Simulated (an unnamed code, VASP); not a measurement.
# Cs8Ta6O19 (I4/m) in two plane-wave programs

Wanted: the spread between two codes on one cell, functional and k mesh. Of the first pair: The structure shown is the start of the unnamed-code relaxation below; VASP solves that cell, so the two are compared at the walk's first step.

Program: the unnamed code. Level of theory: plane waves, with VASP 6.6.1 beside it; PBEsol. Results are calculated unless marked as measured.

### 1. Starting point

It takes space group I4/m (No. 87, tetragonal). Conventional cell: a = 9.970 Å, b = 9.970 Å, c = 14.014 Å, α = 90.00°, β = 90.00°, γ = 90.00°. Cs has 6 O at 2.91 to 3.38 Å nearest. Nearest to Ta lie 5 O at 1.82 to 2.01 Å. Nearest to Ta lie 6 O at 1.82 to 2.34 Å. Nearest to O lie 1 Ta at 1.82 Å and 4 Cs at 2.99 to 3.38 Å. Nearest to O lie 1 Ta at 1.82 Å and 4 Cs at 3.05 Å. Nearest to O lie 2 Ta at 1.96 to 2.01 Å and 2 Cs at 2.91 Å. Farther neighbours and most contacts between anions are not listed.

### 2. The unnamed code: relaxation, PBEsol

The unnamed code runs on its PAW soft_1 files.

The two programs are compared at the cell with which this relaxation starts, whose forces are those of its first step.

input.yaml reads:

```yaml
crystal:
  lattice:
    - [-4.9848247, 4.9848247, 7.0070551]
    - [4.9848247, -4.9848247, 7.0070551]
    - [4.9848247, 4.9848247, -7.0070551]
  atoms:
    - { symbol: Cs, position: [0.43434729, 0.06662559, 0.79947818] }
    - { symbol: Cs, position: [0.06662559, 0.26714741, 0.6322783] }
    - { symbol: Cs, position: [0.63486911, 0.43434729, 0.3677217] }
    - { symbol: Cs, position: [0.26714741, 0.63486911, 0.20052182] }
    - { symbol: Cs, position: [0.56565271, 0.93337441, 0.20052182] }
    - { symbol: Cs, position: [0.93337441, 0.73285259, 0.3677217] }
    - { symbol: Cs, position: [0.36513089, 0.56565271, 0.6322783] }
    - { symbol: Cs, position: [0.73285259, 0.36513089, 0.79947818] }
    - { symbol: Ta, position: [0.2140576, 0.10517489, 0.31923249] }
    - { symbol: Ta, position: [0.10517489, 0.7859424, 0.89111729] }
    - { symbol: Ta, position: [0.89482511, 0.2140576, 0.10888271] }
    - { symbol: Ta, position: [0.7859424, 0.89482511, 0.68076751] }
    - { symbol: Ta, position: [0.83268173, 0.83268173, 0.0] }
    - { symbol: Ta, position: [0.16731827, 0.16731827, 0.0] }
    - { symbol: O, position: [0.37021272, 0.19908812, 0.56930084] }
    - { symbol: O, position: [0.19908812, 0.62978728, 0.8288754] }
    - { symbol: O, position: [0.80091188, 0.37021272, 0.1711246] }
    - { symbol: O, position: [0.62978728, 0.80091188, 0.43069916] }
    - { symbol: O, position: [0.70274438, 0.70274438, 0.0] }
    - { symbol: O, position: [0.29725562, 0.29725562, 0.0] }
    - { symbol: O, position: [0.26102114, 0.91375819, 0.17477933] }
    - { symbol: O, position: [0.91375819, 0.73897886, 0.65273705] }
    - { symbol: O, position: [0.08624181, 0.26102114, 0.34726295] }
    - { symbol: O, position: [0.73897886, 0.08624181, 0.82522067] }
    - { symbol: O, position: [0.31588223, 0.22856494, 0.26480552] }
    - { symbol: O, position: [0.22856494, 0.96375942, 0.91268271] }
    - { symbol: O, position: [0.05107671, 0.31588223, 0.08731729] }
    - { symbol: O, position: [0.96375942, 0.05107671, 0.73519448] }
    - { symbol: O, position: [0.68411777, 0.77143506, 0.73519448] }
    - { symbol: O, position: [0.77143506, 0.03624058, 0.08731729] }
    - { symbol: O, position: [0.94892329, 0.68411777, 0.91268271] }
    - { symbol: O, position: [0.03624058, 0.94892329, 0.26480552] }
    - { symbol: O, position: [0.0, 0.0, 0.0] }
basis:
  ecutwfc: 420
  xc_grid: 2
hamiltonian:
  xc: pbesol
  pseudopotentials: { kind: paw, paw: { folder: soft_1 }, xc_functional: pbe }
kpoints:
  mp_grid: { grid: [4, 4, 4] }
scf:
  occupations: { method: fermi_dirac, width: 0.01 }
  max_iter: 150
output:
  forces: true
  stress: true
relax:
  f_tol: 0.01
  max_steps: 60
  cell: {}
checkpoint:
  write: "../pbesol.run"
  compress: false
  write_wavefunctions: false
  write_every: 100000
```

The run is started by

```
$ dft run input.yaml --threads 4 --pin off --max-ram 7536MiB --backend cpu --events-out ev --progress --plain --runs-dir out
```

Numbers of over 12 decimals in the logs are rounded to 6 here.

What it wrote:

```text
Engine: dft, aarch64-unknown-linux-gnu
Pseudopotentials: kind: paw
Pseudopotential: Cs, paw, valence charge 9, recommended cutoff 420 eV (normal), soft_1/Cs.paw
Pseudopotential: Ta, paw, valence charge 13, recommended cutoff 420 eV (normal), soft_1/Ta.paw
Pseudopotential: O, paw, valence charge 6, recommended cutoff 420 eV (normal), soft_1/O.paw
Functional definition: PBEsol
  exchange = pbesol_x
  correlation = pbesol_c
Crystal: 33 atoms, lattice volume = 696.459 Å³
Basis set: ecut = 420 eV, 13619 PW (Γ), exchange–correlation on 144×144×144 points (8 copies of the dense FFT grid, shifted against one another)
Bands: 165, of which v1, the nominal top of the filled ones, is band 132 counted from 1 (131 counted from 0)
Symmetry: 8 space group operations
Space group: I4/m (ITA 87), of the structure as read, at distance tolerance 8.9e-5 Å
k-points: 14 of 64
Non-local potential: Cs, projectors of the file, l = 0: 3, l = 1: 2, l = 2: 2, l = 3: 2
Non-local potential: Ta, projectors of the file, l = 0: 3, l = 1: 2, l = 2: 2, l = 3: 1
Non-local potential: O, projectors of the file, l = 0: 2, l = 1: 2, l = 2: 1
PAW form: soft (Blöchl's): semilocal exchange-correlation on the pseudo side does not see the compensation charge
PAW frozen core: Cs, regenerated for the run's functional, and the local potential with it (the file was generated under x = pbe(κ = 0.804, μ = 0.219515), c = pbe(β = 0.066725))
PAW frozen core: Ta, regenerated for the run's functional, and the local potential with it (the file was generated under x = pbe(κ = 0.804, μ = 0.219515), c = pbe(β = 0.066725))
PAW frozen core: O, regenerated for the run's functional, and the local potential with it (the file was generated under x = pbe(κ = 0.804, μ = 0.219515), c = pbe(β = 0.066725))
PAW one-centre angular grid: Cs, 194 points (default); XC on 64 Gauss nodes
PAW one-centre angular grid: Ta, 590 points (default); XC on 64 Gauss nodes
PAW one-centre angular grid: O, 110 points (default); XC on 64 Gauss nodes
Initial density: superposition of atomic densities (chi_scale 0.1, normalization cell, long waves kept (reshape's long-wave potential 0.39 eV rms))
Initial wavefunctions: pseudopotential atomic-orbital guess
Functional: x = pbesol(κ = 0.804, μ = 0.123457), c = pbesol(β = 0.046)
SCF iter   1: F=—  HF=-114233.642783 eV  |F-HF|=—  |Δ(HF+E_count)|=         —  Δρ=5.14e-2  dr2=4.30e1  ethr=3.10e-3  ⟨swp⟩=7.1  Hψ=9656  notcnv=0  defer=200
preconditioner: auto → Resta (q_TF=auto, 2.321 Å⁻¹)  ε∞=4.3  [insulator: Δε(μ)=0.338 eV  Ē_g=10.951 eV  σ=0.010 eV  W_gap=1.00  n_scr=160 (ndim 8)  ℏωp=19.9 eV  f_vac=0.028  D(μ)=0.00/eV (n_scr^D=0)  ε∞_Penn≈4.3]
SCF iter   2: F=—  HF=-114226.742120 eV  |F-HF|=—  |Δ(HF+E_count)|=    6.90e0  Δρ=3.08e-2  dr2=6.99e0  ethr=3.10e-3  ⟨swp⟩=3.0  Hψ=4486  notcnv=0  defer=384
SCF iter   3: F=—  HF=-114225.582063 eV  |F-HF|=—  |Δ(HF+E_count)|=    1.16e0  Δρ=1.52e-2  dr2=2.37e0  ethr=2.65e-3  ⟨swp⟩=3.3  Hψ=4241  notcnv=0  defer=357
SCF iter   4: F=—  HF=-114225.184948 eV  |F-HF|=—  |Δ(HF+E_count)|=   3.97e-1  Δρ=4.76e-3  dr2=2.24e-1  ethr=8.97e-4  ⟨swp⟩=4.2  Hψ=4655  notcnv=0  defer=373
SCF iter   5: F=—  HF=-114225.229794 eV  |F-HF|=—  |Δ(HF+E_count)|=   4.48e-2  Δρ=5.11e-3  dr2=1.64e-1  ethr=8.50e-5  ⟨swp⟩=3.5  Hψ=3809  notcnv=0  defer=398
SCF iter   6: F=—  HF=-114225.209464 eV  |F-HF|=—  |Δ(HF+E_count)|=   2.03e-2  Δρ=1.26e-3  dr2=1.51e-2  ethr=6.21e-5  ⟨swp⟩=2.3  Hψ=3707  notcnv=0  defer=398
SCF iter   7: F=—  HF=-114225.219827 eV  |F-HF|=—  |Δ(HF+E_count)|=   1.04e-2  Δρ=4.45e-4  dr2=1.69e-3  ethr=5.72e-6  ⟨swp⟩=3.1  Hψ=3423  notcnv=0  defer=398
SCF iter   8: F=—  HF=-114225.221908 eV  |F-HF|=—  |Δ(HF+E_count)|=   2.08e-3  Δρ=4.89e-4  dr2=1.46e-3  ethr=6.39e-7  ⟨swp⟩=2.1  Hψ=3378  notcnv=0  defer=398
SCF iter   9: F=—  HF=-114225.221980 eV  |F-HF|=—  |Δ(HF+E_count)|=   7.19e-5  Δρ=9.30e-5  dr2=9.80e-5  ethr=5.54e-7  ⟨swp⟩=2.0  Hψ=3351  notcnv=0  defer=398
SCF iter  10: F=—  HF=-114225.222132 eV  |F-HF|=—  |Δ(HF+E_count)|=   1.52e-4  Δρ=6.43e-5  dr2=3.07e-5  ethr=3.71e-8  ⟨swp⟩=2.6  Hψ=3467  notcnv=0  defer=398
[...]
SCF 1 converged in 14 iterations: F = -114225.222147 eV  dr2 = 3.11e-8
[...]
SCF iter   5: F=—  HF=-114225.297646 eV  |F-HF|=—  |Δ(HF+E_count)|=   6.65e-4  Δρ=8.88e-6  dr2=5.43e-7  ethr=1.42e-9  ⟨swp⟩=2.0  Hψ=3556  notcnv=0
SCF iter   6: F=—  HF=-114225.297646 eV  |F-HF|=—  |Δ(HF+E_count)|=   9.40e-8  Δρ=5.61e-6  dr2=2.14e-7  ethr=2.06e-10  ⟨swp⟩=2.0  Hψ=3710  notcnv=0
SCF iter   7: F=—  HF=-114225.297646 eV  |F-HF|=—  |Δ(HF+E_count)|=   2.94e-8  Δρ=1.72e-6  dr2=2.36e-8  ethr=8.10e-11  ⟨swp⟩=2.0  Hψ=3439  notcnv=0
SCF iter   8: F=-114225.297646 eV  HF=-114225.297646 eV  |F-HF|=4.66e-10  |Δ(HF+E_count)|=   1.64e-8  Δρ=9.02e-7  dr2=5.56e-9  ethr=3.53e-12  ⟨swp⟩=4.0  Hψ=7336  notcnv=0
SCF 11 converged in 8 iterations: F = -114225.297646 eV  dr2 = 5.56e-9
relax step  11: F+E_penalty+E_count = -114225.29764610 eV  Δ(F+E_penalty+E_count) = -1.963e-3 eV  max|allowed force component| = 8.346e-3 eV/Å  Δτ_max = 0.0064 Å  P = +0.029 GPa  Ω = 681.286 Å³  energy of the carried Pulay correction = +1.836e-3 eV  (8 SCF iters, dr2 threshold 9.32e-9 eV, accepted)
[...]
relax step  12: F+E_penalty+E_count = -114225.29561885 eV  Δ(F+E_penalty+E_count) = +2.027e-3 eV  max|allowed force component| = 8.352e-3 eV/Å  Δτ_max = 0.0000 Å  P = +0.027 GPa  Ω = 681.286 Å³  stress off target by 2.87e-2 GPa  SCF on the basis re-selected at this cell (its energy is not comparable with the rows above)  (5 SCF iters)
basis re-selected at this cell: Δ(F+E_penalty+E_count) = +2.027e-3 eV, ΔP = -0.003 GPa vs the last step (what re-selecting the basis moved, of the pressure what is left beyond the Pulay correction that the steps carried, after the strain that the cell walked since its last selection, with what the two solves' SCF thresholds leave and, on support functions, any second-order correction that the steps lacked; it is no m [...]
SCF converged after 5 iterations
Free energy (F): -114225.295619 eV
Harris-Foulkes:  -114225.295619 eV  (|F-HF|=1.16e-10)
Internal energy: -114225.295619 eV  (E = F + TS)
E sigma→0 (E₀):  -114225.295619 eV
Fermi energy:    7.496167 eV
--- Per-component energies (eV) ---
  E_band       = -1992.297857
  E_kinetic    = 6685.724026
  E_local      = -26198.290159  (includes V_loc(G=0)·N_el)
  E_nonlocal   = 1149.378860
  E_hartree    = 11055.437435
  E_xc         = -4682.127795
  E_vxc        = -4225.454660  (∫ρ·V_xc dr)
  E_paw        = -91886.281638  (= ΣΔE_a)
  E_vpaw       = -1514.545829  (= ΣTr[D̂ρ^β])
  E_aug_tail   = 0.015447  (compensation charges beyond the density's cutoff)
  E_ewald      = -10352.257855
  E_core_change = 3.106059  (= ΣΔE_core)
  E_smearing   = -0.000000  (= −TS)
  E_closure    = 0.000000  (closes the sum)
  Σ components = -114225.295619   (vs F -114225.295619, Δ=0.00e0)
--- Forces (eV/Å), atoms counted from 1 ---
  atom   1  Cs    -0.00172587    -0.00104126    -0.00386637
  atom   2  Cs     0.00104126    -0.00172587    -0.00386637
  atom   3  Cs    -0.00104126     0.00172587    -0.00386637
  atom   4  Cs     0.00172587     0.00104126    -0.00386637
  atom   5  Cs     0.00172587     0.00104126     0.00386637
  atom   6  Cs    -0.00104126     0.00172587     0.00386637
  atom   7  Cs     0.00104126    -0.00172587     0.00386637
  atom   8  Cs    -0.00172587    -0.00104126     0.00386637
  atom   9  Ta    -0.00685495    -0.00835183     0.00000000
  atom  10  Ta     0.00835183    -0.00685495     0.00000000
  atom  11  Ta    -0.00835183     0.00685495     0.00000000
  atom  12  Ta     0.00685495     0.00835183    -0.00000000
  atom  13  Ta     0.00000000     0.00000000     0.00294938
  atom  14  Ta    -0.00000000     0.00000000    -0.00294938
  atom  15  O      0.00468407     0.00448440     0.00000000
  atom  16  O     -0.00448440     0.00468407    -0.00000000
  atom  17  O      0.00448440    -0.00468407    -0.00000000
  atom  18  O     -0.00468407    -0.00448440     0.00000000
  atom  19  O     -0.00000000     0.00000000    -0.00176506
  atom  20  O     -0.00000000     0.00000000     0.00176506
  atom  21  O     -0.00010209    -0.00364266     0.00000000
  atom  22  O      0.00364266    -0.00010209     0.00000000
  atom  23  O     -0.00364266     0.00010209     0.00000000
  atom  24  O      0.00010209     0.00364266    -0.00000000
  atom  25  O      0.00157133     0.00226058    -0.00114662
  atom  26  O     -0.00226058     0.00157133    -0.00114662
  atom  27  O      0.00226058    -0.00157133    -0.00114662
  atom  28  O     -0.00157133    -0.00226058    -0.00114662
  atom  29  O     -0.00157133    -0.00226058     0.00114662
  atom  30  O      0.00226058    -0.00157133     0.00114662
  atom  31  O     -0.00226058     0.00157133     0.00114662
  atom  32  O      0.00157133     0.00226058     0.00114662
  atom  33  O      0.00000000    -0.00000000     0.00000000
  max |Σ_I F_I| component: 2.39e-18 eV/Å
--- Stress (GPa, compression-positive) ---
        0.028711       0.000000       0.000000
       -0.000000       0.028711       0.000000
        0.000000      -0.000000       0.022246
  P = ⅓ Tr σ = 0.0266 GPa (0.266 kbar)
--- Relaxed structure (10 steps of the walk, 8 accepted, 2 SCFs on fresh bases) ---
  F+E_penalty+E_count = -114225.29561885 eV   max|allowed force component| = 8.352e-3 eV/Å   (the final SCF, on the basis selected at the relaxed cell)
  cell:  # Å, volume = 681.2862 Å³
    - [-4.968420, 4.968420, 6.899744]
    - [4.968420, -4.968420, 6.899744]
    - [4.968420, 4.968420, -6.899744]
  atoms:
    - { symbol: Cs, position: [0.435043, 0.071700, 0.801773] }
    - { symbol: Cs, position: [0.071700, 0.269927, 0.636657] }
    - { symbol: Cs, position: [0.633270, 0.435043, 0.363343] }
    - { symbol: Cs, position: [0.269927, 0.633270, 0.198227] }
    - { symbol: Cs, position: [0.564957, 0.928300, 0.198227] }
    - { symbol: Cs, position: [0.928300, 0.730073, 0.363343] }
    - { symbol: Cs, position: [0.366730, 0.564957, 0.636657] }
    - { symbol: Cs, position: [0.730073, 0.366730, 0.801773] }
    - { symbol: Ta, position: [0.211856, 0.108941, 0.320797] }
    - { symbol: Ta, position: [0.108941, 0.788144, 0.897085] }
    - { symbol: Ta, position: [0.891059, 0.211856, 0.102915] }
    - { symbol: Ta, position: [0.788144, 0.891059, 0.679203] }
    - { symbol: Ta, position: [0.831429, 0.831429, 0] }
    - { symbol: Ta, position: [0.168571, 0.168571, 0] }
    - { symbol: O, position: [0.366509, 0.206383, 0.572892] }
    - { symbol: O, position: [0.206383, 0.633491, 0.839873] }
    - { symbol: O, position: [0.793617, 0.366509, 0.160127] }
    - { symbol: O, position: [0.633491, 0.793617, 0.427108] }
    - { symbol: O, position: [0.699488, 0.699488, 0] }
    - { symbol: O, position: [0.300512, 0.300512, 0] }
    - { symbol: O, position: [0.263156, 0.918400, 0.181556] }
    - { symbol: O, position: [0.918400, 0.736844, 0.655244] }
    - { symbol: O, position: [0.081600, 0.263156, 0.344756] }
    - { symbol: O, position: [0.736844, 0.081600, 0.818444] }
    - { symbol: O, position: [0.315516, 0.233938, 0.266660] }
    - { symbol: O, position: [0.233938, 0.967278, 0.918422] }
    - { symbol: O, position: [0.048856, 0.315516, 0.081578] }
    - { symbol: O, position: [0.967278, 0.048856, 0.733340] }
    - { symbol: O, position: [0.684484, 0.766062, 0.733340] }
    - { symbol: O, position: [0.766062, 0.032722, 0.081578] }
    - { symbol: O, position: [0.951144, 0.684484, 0.918422] }
    - { symbol: O, position: [0.032722, 0.951144, 0.266660] }
    - { symbol: O, position: [0, 0, 0] }
```

The job ended after 6.3 min (4 threads of Arm Neoverse V2, shared host; peak memory 3.2 GiB).

The column dr2 measures how far the density is from self-consistency, as an energy; F and HF (Harris–Foulkes) agree once it is small.

### 3. VASP: single point, PBEsol, start cell, pair 1

The same cell, functional, mesh and smearing now go to VASP, with its own data sets.

Lines of VASP's logs that name or quote its potential files are left out.

INCAR reads:

```
SYSTEM = Cs8Ta6O19
PREC = Accurate
ENCUT = 520
EDIFF = 1E-06
NELM = 120
ISMEAR = -1
SIGMA = 0.01
LREAL = Auto
ALGO = Normal
GGA = PS
NBANDS = 152
LASPH = .TRUE.
LORBIT = 11
LWAVE = .FALSE.
LCHARG = .FALSE.
ISIF = 2
GGA_COMPAT = .FALSE.
EFERMI = MIDGAP
KPAR = 4
```

POSCAR reads:

```
Cs8Ta6O19
1.0
   -4.9848250000      4.9848250000      7.0070550000
    4.9848250000     -4.9848250000      7.0070550000
    4.9848250000      4.9848250000     -7.0070550000
Cs Ta O
8 6 19
Direct
    0.4343472797      0.0666255944      0.7994780659
    0.0666255944      0.2671474281      0.6322782143
    0.6348691135      0.4343472797      0.3677215850
    0.2671474281      0.6348691135      0.2005217334
    0.5656527203      0.9333744057      0.2005217334
    0.9333744057      0.7328525719      0.3677215850
    0.3651308866      0.5656527203      0.6322782143
    0.7328525719      0.3651308866      0.7994780659
    0.2140576399      0.1051749058      0.3192324454
    0.1051749058      0.7859423601      0.8911171656
    0.8948250942      0.2140576399      0.1088826338
    0.7859423601      0.8948250942      0.6807673540
    0.8326817401      0.8326817401      0.9999998997
    0.1673182600      0.1673182600      0.9999998997
    0.3702127206      0.1990881325      0.5693007528
    0.1990881325      0.6297872794      0.8288753116
    0.8009118675      0.3702127206      0.1711244878
    0.6297872794      0.8009118675      0.4306990466
    0.7027443769      0.7027443769      0.9999998997
    0.2972556231      0.2972556231      0.9999998997
    0.2610211742      0.9137581560      0.1747792299
    0.9137581560      0.7389788258      0.6527368815
    0.0862418440      0.2610211742      0.3472629179
    0.7389788258      0.0862418440      0.8252205695
    0.3158822163      0.2285649083      0.2648054345
    0.2285649083      0.9637593735      0.9126825917
    0.0510766815      0.3158822163      0.0873172077
    0.9637593735      0.0510766815      0.7351943649
    0.6841177837      0.7714350917      0.7351943649
    0.7714350917      0.0362406265      0.0873172077
    0.9489233185      0.6841177837      0.9126825917
    0.0362406265      0.9489233185      0.2648054345
    0.0000000000      0.0000000000      0.9999998997
```

KPOINTS reads:

```
Automatic mesh
0
Gamma
4 4 4
0 0 0
```

Potentials, in the order of the species: Cs_sv, Ta_pv and O (PBE family, release 64).

The run is started by

```
$ mpirun -np 4 vasp_std
```

What it wrote:

```text
[banner, memory and clock lines left out]
running    4 mpi-ranks, on    1 nodes
[...]
|                                                                             |
|               ----> ADVICE to this user running VASP <----                  |
|                                                                             |
|     You enforced a specific xc type in the INCAR file but a different       |
|     [... a line on the potential file left out ...]
|     I HOPE YOU KNOW WHAT YOU ARE DOING!                                     |
|                                                                             |

 LDA part: xc-table for (Slater+PW92), standard interpolation
 POSCAR, INCAR and KPOINTS ok, starting setup
[...]
entering main loop
       N       E                     dE             d eps       ncg     rms          rms(c)
DAV:   1     0.219247320342E+04    0.21925E+04   -0.12777E+05  4496   0.153E+03
DAV:   2    -0.113281050729E+03   -0.23058E+04   -0.22443E+04  5336   0.366E+02
DAV:   3    -0.313250846515E+03   -0.19997E+03   -0.19888E+03  4808   0.111E+02
DAV:   4    -0.317834114315E+03   -0.45833E+01   -0.45668E+01  5280   0.177E+01
[...]
DAV:  16    -0.266914065761E+03   -0.48645E-05   -0.29681E-05  4584   0.148E-02    0.111E-02
DAV:  17    -0.266914071053E+03   -0.52915E-05   -0.22604E-05  4544   0.117E-02    0.317E-03
DAV:  18    -0.266914071448E+03   -0.39499E-06   -0.11853E-06  3704   0.343E-03
   1 F= -.26691407E+03 E0= -.26691407E+03  d E =0.000000E+00
```

From OUTCAR (step 3):

```text
  Total       -2.7500693     -2.7500693     -3.8412658     -0.0000015      0.0000000      0.0000000
  in kB       -6.3264325     -6.3264325     -8.8366895     -0.0000035      0.0000000      0.0000000
  external PRESSURE =      -7.1631848 kB  Pullay stress =       0.0000000 kB

 POSITION                                       TOTAL-FORCE (eV/Angst)
 -----------------------------------------------------------------------------------
      2.15223      5.81829     -2.09164         0.053286      0.031317      0.074057
      4.15136      2.15223     -2.09164        -0.031317      0.053286      0.074057
      0.83346      2.83259      4.91541         0.031317     -0.053286      0.074057
      2.83259     -0.83346      4.91541        -0.053286     -0.031317      0.074057
      2.83259     -0.83346      9.09870        -0.053286     -0.031317     -0.074057
      0.83346      2.83259      9.09870         0.031317     -0.053286     -0.074057
      4.15136      2.15223      2.09164        -0.031317      0.053286     -0.074057
      2.15223      5.81829      2.09164         0.053286      0.031317     -0.074057
      1.04856      2.13408      0.00000        -0.078421     -0.333814      0.000000
      7.83557      1.04856      0.00000         0.333814     -0.078421      0.000000
     -2.85075      3.93627      7.00706        -0.333814      0.078421     -0.000000
      3.93627      2.85074      7.00706         0.078421      0.333814      0.000000
      4.98482      4.98482      4.66224        -0.000000      0.000000      0.390483
      4.98482      4.98482     -4.66224        -0.000000     -0.000000     -0.390483
[...]
-----------------------------------------------------------------------------------
    total drift:                                0.014823      0.014823     -0.020602

  FREE ENERGIE OF THE ION-ELECTRON SYSTEM (eV)
  ---------------------------------------------------
  free  energy   TOTEN  =      -266.9140714477 eV

  energy  without entropy=     -266.9140714477  energy(sigma->0) =     -266.91407145

[... 3 further parts left out ...]
[key lines of the parts left out:]
E-fermi :   2.2505
```

The run ends at a pressure of -0.72 GPa, with forces up to 0.39 eV/Å.

[end of part 1 of 2]

[Lines on the potential files, build, host, timing and source positions are cut from VASP's logs without a mark.]

[Logs are printed without paths, hosts, clocks, repeated set-up lines and the standing remarks that a program may print on its own settings, such as how far it seeks lower states.]

[Hosts, paths, dates, database ids (printed as entryN), source tags and the programs' standing remarks are cut or masked in the printed files.]

[VASP runs that did not converge can be left out without a line of their own.]
